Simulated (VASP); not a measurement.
Input of a VASP 6.6.1 run:

INCAR

```
SYSTEM = Zr2Au
  PREC = Accurate
  ENCUT = 520
  EDIFF = 1E-6
  ISMEAR = 0
  SIGMA = 0.1
  LREAL = .False.
  LASPH = .True.
  NELM = 100
  ALGO = Fast
  ISIF = 2
  LWAVE = .False.
  LCHARG = .False.
  GGA = PE
  NBANDS = 44
```

File KPOINTS:

```
regular mesh
0
Gamma
  10 10 4
  0 0 0
```

POSCAR

```
Zr2Au
1.0
    3.2092832001      0.0000000000      0.0000000000
    0.0000000000      3.2092832001      0.0000000000
    0.0000000000      0.0000000000     11.8951991049
Zr Au
4 2
Direct
    0.0000000000      0.0000000000      0.3394579125
    0.5000000000      0.5000000000      0.1605420875
    0.5000000000      0.5000000000      0.8394579125
    0.0000000000      0.0000000000      0.6605420875
    0.0000000000      0.0000000000      0.0000000000
    0.5000000000      0.5000000000      0.5000000000
```

Potentials or basis: VASP PAW PBE potentials, release 64 (Zr_sv, Au).

The run is started by

```console
$ cat potpaw_PBE.64/Zr_sv/POTCAR potpaw_PBE.64/Au/POTCAR > POTCAR
$ mpirun -np 1 vasp_std > vasp.out
```

Task: What does it give for the largest force?

Result: 0.012 eV/Å.

Task: What does it give for the pressure?

Result: 5.4 GPa.

Forces in eV/Å, atoms in the order of the input:
```
Zr   0.000  0.000 -0.012
Zr   0.000  0.000  0.012
Zr   0.000  0.000 -0.012
Zr   0.000  0.000  0.012
Au   0.000  0.000  0.000
Au   0.000  0.000  0.000
```

The run has no spin-orbit coupling, so splittings on Au are missing.

Timing: the PBE single point behind this (6 atoms in its input) took 7.6 min of wall time on one MPI rank of Intel Xeon Platinum 8488C (Sapphire Rapids). The host was shared with other jobs, which can slow a run.
